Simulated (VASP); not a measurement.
# RbLuO2 (R-3m) in VASP: single point with PBEsol

Aim: the single point of RbLuO2 with PBEsol.

Everything below comes from runs of VASP 6.6.1. Logs are shortened: lines on timing, memory, paths and dates and some standing lists are left out, and cuts for length are marked.

### 1 The crystal as given

It takes space group R-3m (No. 166, trigonal). The conventional cell has a = 3.400 Å, b = 3.400 Å, c = 19.150 Å, α = 90.00°, β = 90.00°, γ = 120.00°. Rb (site symmetry -3m) has 6 O at 2.88 Å as nearest neighbours. Lu (site symmetry -3m) has 6 O at 2.24 Å as nearest neighbours. O (site symmetry 3m) is surrounded by 3 Lu at 2.24 Å.

### 2 Single point, PBEsol

Contents of INCAR:

```
SYSTEM = RbLuO2
PREC = Accurate
ENCUT = 520
EDIFF = 1E-6
ISMEAR = 0
SIGMA = 0.01
LREAL = .FALSE.
LASPH = .TRUE.
NELM = 100
ALGO = Normal
ISIF = 2
LWAVE = .FALSE.
LCHARG = .TRUE.
GGA = PS
LELF = .TRUE.
LVHAR = .TRUE.
NBANDS = 31
```

Contents of KPOINTS:

```
Automatic mesh
0
Gamma
  8 8 8
  0.5 0.5 0.5
```

Contents of POSCAR:

```
RbLuO2
1.0
    1.7000000000      0.9814950000      6.3833330000
   -1.7000000000      0.9814950000      6.3833330000
    0.0000000000     -1.9629910000      6.3833330000
Rb Lu O
1 1 2
Direct
    0.0000000000      0.0000000000      0.0000000000
    0.5000000000      0.5000000000      0.5000000000
    0.2230000000      0.2230000000      0.2230000000
    0.7770000000      0.7770000000      0.7770000000
```

Potentials or basis: VASP PAW PBE potentials, release 64 (Rb_sv, Lu, O).

Run with:

```sh
> cat potpaw_PBE.64/Rb_sv/POTCAR potpaw_PBE.64/Lu/POTCAR potpaw_PBE.64/O/POTCAR > POTCAR
> mpirun -np 1 vasp_std > vasp.out
```

OUTCAR:

```text
SYSTEM = RbLuO2
   PREC = Accurate
   ENCUT = 520
   EDIFF = 1E-6
   ISMEAR = 0
   LREAL = .FALSE.
   LASPH = .TRUE.
   NELM = 100
   ISIF = 2
   GGA = PS

 ion  position               nearest neighbor table
   1  0.000  0.000  0.000-   4 2.88   3 2.88   4 2.88   4 2.88   3 2.88   3 2.88   2 3.75   2 3.75
                             2 3.75   2 3.75   2 3.75   2 3.75
   2  0.500  0.500  0.500-   3 2.24   4 2.24   3 2.24   3 2.24   4 2.24   4 2.24   1 3.75   1 3.75
                             1 3.75   1 3.75   1 3.75   1 3.75
   3  0.223  0.223  0.223-   2 2.24   2 2.24   2 2.24   1 2.88   1 2.88   1 2.88
   4  0.777  0.777  0.777-   2 2.24   2 2.24   2 2.24   1 2.88   1 2.88   1 2.88

  LATTYP: Found a trigonal (rhomboedric) cell.
 ALAT       =     6.6783435539
 COS(alpha) =     0.8704043796

  Lattice vectors:

 A1 = (   1.7000000000,   0.9814950000,   6.3833330000)
 A2 = (  -1.7000000000,   0.9814950000,   6.3833330000)
 A3 = (   0.0000000000,  -1.9629910000,   6.3833330000)

Analysis of symmetry for initial positions (statically):
=====================================================================
 Subroutine PRICEL returns:
 Original cell was already a primitive cell.

 Routine SETGRP: Setting up the symmetry group for a
 trigonal (rhombohedral) supercell.

 Subroutine GETGRP returns: Found 12 space group operations
 (whereof 12 operations were pure point group operations)
 out of a pool of 12 trial point group operations.

The static configuration has the point symmetry D_3d.

Analysis of symmetry for dynamics (positions and initial velocities):
=====================================================================
 Subroutine PRICEL returns:
 Original cell was already a primitive cell.

 Routine SETGRP: Setting up the symmetry group for a
 trigonal (rhombohedral) supercell.

 Subroutine GETGRP returns: Found 12 space group operations
 (whereof 12 operations were pure point group operations)
 out of a pool of 12 trial point group operations.

The dynamic configuration has the point symmetry D_3d.

 Subroutine INISYM returns: Found 12 space group operations
 (whereof 12 operations are pure point group operations),
 and found     1 'primitive' translations

----------------------------------------------------------------------------------------

                                     Primitive cell

  volume of cell :      63.9052

  direct lattice vectors                    reciprocal lattice vectors
     1.700000000  0.981495000  6.383333000     0.294117647  0.169808924  0.052219333
    -1.700000000  0.981495000  6.383333000    -0.294117647  0.169808924  0.052219333
     0.000000000 -1.962991000  6.383333000     0.000000000 -0.339617848  0.052219306

  length of vectors
     6.678343554  6.678343554  6.678343646     0.343608963  0.343608963  0.343608991

  position of ions in fractional coordinates (direct lattice)
     0.000000000  0.000000000  0.000000000
     0.500000000  0.500000000  0.500000000
     0.223000000  0.223000000  0.223000000
     0.777000000  0.777000000  0.777000000

  ion indices of the primitive-cell ions
   primitive index   ion index
                 1           1
                 2           2
                 3           3
                 4           4

----------------------------------------------------------------------------------------

 KPOINTS: Automatic mesh

Automatic generation of k-mesh.
 Grid dimensions read from file:
 generate k-points for:    8    8    8

 Generating k-lattice:

  Cartesian coordinates                     Fractional coordinates (reciprocal lattice)
     0.036764706  0.021226116  0.006527417     0.125000000  0.000000000  0.000000000
    -0.036764706  0.021226116  0.006527417     0.000000000  0.125000000  0.000000000
     0.000000000 -0.042452231  0.006527413     0.000000000  0.000000000  0.125000000

  Length of vectors
     0.042951120  0.042951120  0.042951124

  Shift w.r.t. Gamma in fractional coordinates (k-lattice)
     0.500000000  0.500000000  0.500000000

 Subroutine IBZKPT returns following result:
 ===========================================

 Found     60 irreducible k-points:

 Following reciprocal coordinates:
            Coordinates               Weight
  0.062500  0.062500  0.062500      2.000000
  0.187500  0.062500  0.062500      6.000000
  0.312500  0.062500  0.062500      6.000000
  0.437500  0.062500  0.062500      6.000000
 -0.437500  0.062500  0.062500      6.000000
 -0.312500  0.062500  0.062500      6.000000
[... 16 lines left out ...]
 -0.437500  0.437500  0.062500     12.000000
 -0.312500  0.437500  0.062500     12.000000
 [... further k-points ...]
   k-points           NKPTS =     60   k-points in BZ     NKDIM =     60   number of bands    NBANDS=     31
   number of dos      NEDOS =    301   number of ions     NIONS =      4
   total plane-waves  NPLWV = 125000
   dimension x,y,z NGX =    50 NGY =   50 NGZ =   50
   dimension x,y,z NGXF=   100 NGYF=  100 NGZF=  100
   ions per type =               1   1   2
   NGX,Y,Z   is equivalent  to a cutoff of  12.45, 12.45, 12.45 a.u.
   NGXF,Y,Z  is equivalent  to a cutoff of  24.89, 24.89, 24.89 a.u.
 SYSTEM =  RbLuO2
   PREC   = accura    normal or accurate (medium, high low for compatibility)
   ISTART =      0    job   : 0-new  1-cont  2-samecut
   ICHARG =      2    charge: 1-file 2-atom 10-const
   ISPIN  =      1    spin polarized calculation?
   LNONCOLLINEAR =      F non collinear calculations
   LSORBIT =      F    spin-orbit coupling
   LASPH  =      T    aspherical Exc in radial PAW
   ENCUT  =  520.0 eV  38.22 Ry    6.18 a.u.  12.42 12.42 12.42*2*pi/ulx,y,z
   NELM   =    100;   NELMIN=  2; NELMDL= -5     # of ELM steps
   EDIFF  = 0.1E-05   stopping-criterion for ELM
   LREAL  =      F    real-space projection
   EDIFFG = 0.1E-04   stopping-criterion for IOM
   NSW    =      0    number of steps for IOM
   IBRION =     -1    ionic relax: 0-MD 1-quasi-New 2-CG
   NFREE  =      0    steps in history (QN), initial steepest desc. (CG)
   ISIF   =      2    stress and relaxation
   ISYM   =      2    0-nonsym 1-usesym 2-fastsym
   POTIM  = 0.5000    time-step for ionic-motion
   TEBEG  =    0.0;   TEEND  =   0.0 temperature during run
   PSTRESS=    0.0 pullay stress
   NELECT =      46.0000    total number of electrons
   NUPDOWN=      -1.0000    fix difference up-down
   EMIN   =  10.00;   EMAX   =-10.00  energy-range for DOS
   EFERMI =   0.00;   METHOD = LEGACY
   ISMEAR =     0;   SIGMA  =   0.01  broadening in eV -4-tet -1-fermi 0-gaus
   EFERMI_NEDOS =   21; number of points for ismear=-14 and -15
   IALGO  =     38    algorithm
   IMIX   =      4    mixing-type and parameters
     AMIX     =   0.40;   BMIX     =  1.00
     AMIX_MAG =   1.60;   BMIX_MAG =  1.00
  volume/ion in A,a.u.               =      15.98       107.81
  Fermi-wavevector in a.u.,A,eV,Ry     =   1.467176  2.772560 29.287964  2.152605
  Thomas-Fermi vector in A             =   2.582825
   LORBIT       =      0    0 simple, 1 ext, 2 COOP (PROOUT), +10 PAW based schemes
   GGA     = PS    functional components
   LHFCALC =     F    Hartree Fock is set to
   AEXX    =    0.0000 exact exchange contribution
   IVDW    =     0    specifies the selected vdW correction
   LEPSILON=     F    determine dielectric tensor
   LRPA    =     F    only Hartree local field effects (RPA)
 non-spin polarized calculation
 Gauss-broadening in eV      SIGMA  =   0.01
  energy-cutoff  :      520.00
  volume of cell :       63.91
 maximum number of plane-waves:      1734
 NGX is ok and might be reduce to    50
   NGX = 25   NGY = 25   NGZ = 25

 number of electron      46.0000011 magnetization

 Free energy of the ion-electron system (eV)
  ---------------------------------------------------
  ext. energy  EPLUGINS =         0.00000000
  ---------------------------------------------------
  free energy    TOTEN  =       -27.32408723 eV

  energy without entropy =      -27.32408723  energy(sigma->0) =      -27.32408723

 E-fermi :   1.6169     XC(G=0): -10.8490

 val. band max:        1.4918763707   @ k =   0.0625   0.0625   0.0625
 cond. band min:       4.6305180104   @ k =  -0.4375  -0.4375   0.0625
 fundamental gap:      3.1386416398
 Fermi energy:         1.6169008787

 k-point     1 :       0.0625    0.0625    0.0625
  band No.  band energies     occupation
      1     -51.6658      2.00000
      2     -24.7025      2.00000
      3     -22.8015      2.00000
      4     -22.1822      2.00000
      5     -22.1822      2.00000
      6     -14.8937      2.00000
[... 23 lines left out ...]
     30       9.7039      0.00000
     31       9.7867      0.00000

 k-point     2 :       0.1875    0.0625    0.0625
  band No.  band energies     occupation
      1     -51.6614      2.00000
      2     -24.6571      2.00000
      3     -22.7688      2.00000
      4     -22.3137      2.00000
      5     -22.2028      2.00000
      6     -14.7219      2.00000
[... 23 lines left out ...]
     30      10.1285      0.00000
     31      10.2972      0.00000

 k-point     3 :       0.3125    0.0625    0.0625
  band No.  band energies     occupation
      1     -51.6506      2.00000
      2     -24.5439      2.00000
      3     -22.7030      2.00000
      4     -22.5957      2.00000
      5     -22.2522      2.00000
      6     -14.3743      2.00000
[... 23 lines left out ...]
     30       9.8550      0.00000
     31      11.4079      0.00000

 k-point     4 :       0.4375    0.0625    0.0625
  band No.  band energies     occupation
      1     -51.6398      2.00000
      2     -24.4258      2.00000
      3     -22.8914      2.00000
      4     -22.5954      2.00000
      5     -22.3010      2.00000
      6     -14.4357      2.00000
[... 635 lines left out ...]
     30      11.3552      0.00000
     31      11.8126      0.00000

 k-point    23 :      -0.4375    0.4375    0.0625
  band No.  band energies     occupation
      1     -51.6353      2.00000
      2     -24.3735      2.00000
      3     -22.9319      2.00000
      4     -22.5684      2.00000
      5     -22.3962      2.00000
      6     -14.3549      2.00000
[... 23 lines left out ...]
     30      11.3250      0.00000
     31      11.9160      0.00000

 k-point    24 :      -0.3125    0.4375    0.0625
  band No.  band energies     occupation
      1     -51.6322      2.00000
      2     -24.3380      2.00000
      3     -22.8343      2.00000
      4     -22.5995      2.00000
      5     -22.5490      2.00000
      6     -14.1493      2.00000
[... 23 lines left out ...]
     30      10.6387      0.00000
     31      11.8455      0.00000

 [... further k-points ...]
[... 5 lines left out ...]
  --------------------------------------------------------------------------------------
  -------------------------------------------------------------------------------------
  Total        0.4517445      0.4517444      1.0568973      0.0000000     -0.0000001      0.0000000
  in kB       11.3257658     11.3257630     26.4976556      0.0000000     -0.0000014      0.0000000
  external PRESSURE =      16.3830615 kB  Pullay stress =       0.0000000 kB

 VOLUME and BASIS-vectors are now :
 -----------------------------------------------------------------------------
  energy-cutoff  :      520.00
  volume of cell :       63.91
      direct lattice vectors                 reciprocal lattice vectors
     1.700000000  0.981495000  6.383333000     0.294117647  0.169808924  0.052219333
    -1.700000000  0.981495000  6.383333000    -0.294117647  0.169808924  0.052219333
     0.000000000 -1.962991000  6.383333000     0.000000000 -0.339617848  0.052219306

 POSITION                                       TOTAL-FORCE (eV/Angst)
 -----------------------------------------------------------------------------------
      0.00000      0.00000      0.00000         0.000000      0.000000     -0.000000
      0.00000     -0.00000      9.57500         0.000000      0.000000     -0.000000
      0.00000     -0.00000      4.27045         0.000000     -0.000000      0.584951
      0.00000     -0.00000     14.87955         0.000000      0.000000     -0.584951
 -----------------------------------------------------------------------------------
    total drift:                                0.000000      0.000000      0.000000

  FREE ENERGIE OF THE ION-ELECTRON SYSTEM (eV)
  ---------------------------------------------------
  free  energy   TOTEN  =       -27.3240872313 eV

  energy  without entropy=      -27.3240872313  energy(sigma->0) =      -27.32408723
```

It took 5.4 min on 1 thread of Intel Xeon Platinum 8488C (Sapphire Rapids), shared host; peak memory 0.43 GiB.

Results:

- Free energy: -27.3241 eV
- Pressure: 1.6 GPa
- Largest force: 0.585 eV/Å
- Band gap on the k mesh: 3.14 eV, indirect (least direct gap 3.29 eV)

Forces in eV/Å, atoms in the order of the input:
```
Rb   0.000  0.000  0.000
Lu   0.000  0.000  0.000
O    0.000  0.000  0.585
O    0.000  0.000 -0.585
```

Levels at points of the mesh, in eV from the valence-band top:
| k point | band 20 | band 21 | band 22 | band 23 | band 24 | band 25 | band 26 | band 27 |
| --- | --- | --- | --- | --- | --- | --- | --- | --- |
| (0.06, 0.06, 0.06) | -1.59 | -0.12 | 0.00 | 0.00 | 3.29 | 4.90 | 6.19 | 6.19 |

Caveat: the PAW data sets were made with another functional, which shifts forces and pressure a little; spin-orbit coupling is left out, which moves the levels of the heavy elements. A k mesh can miss the band edges.
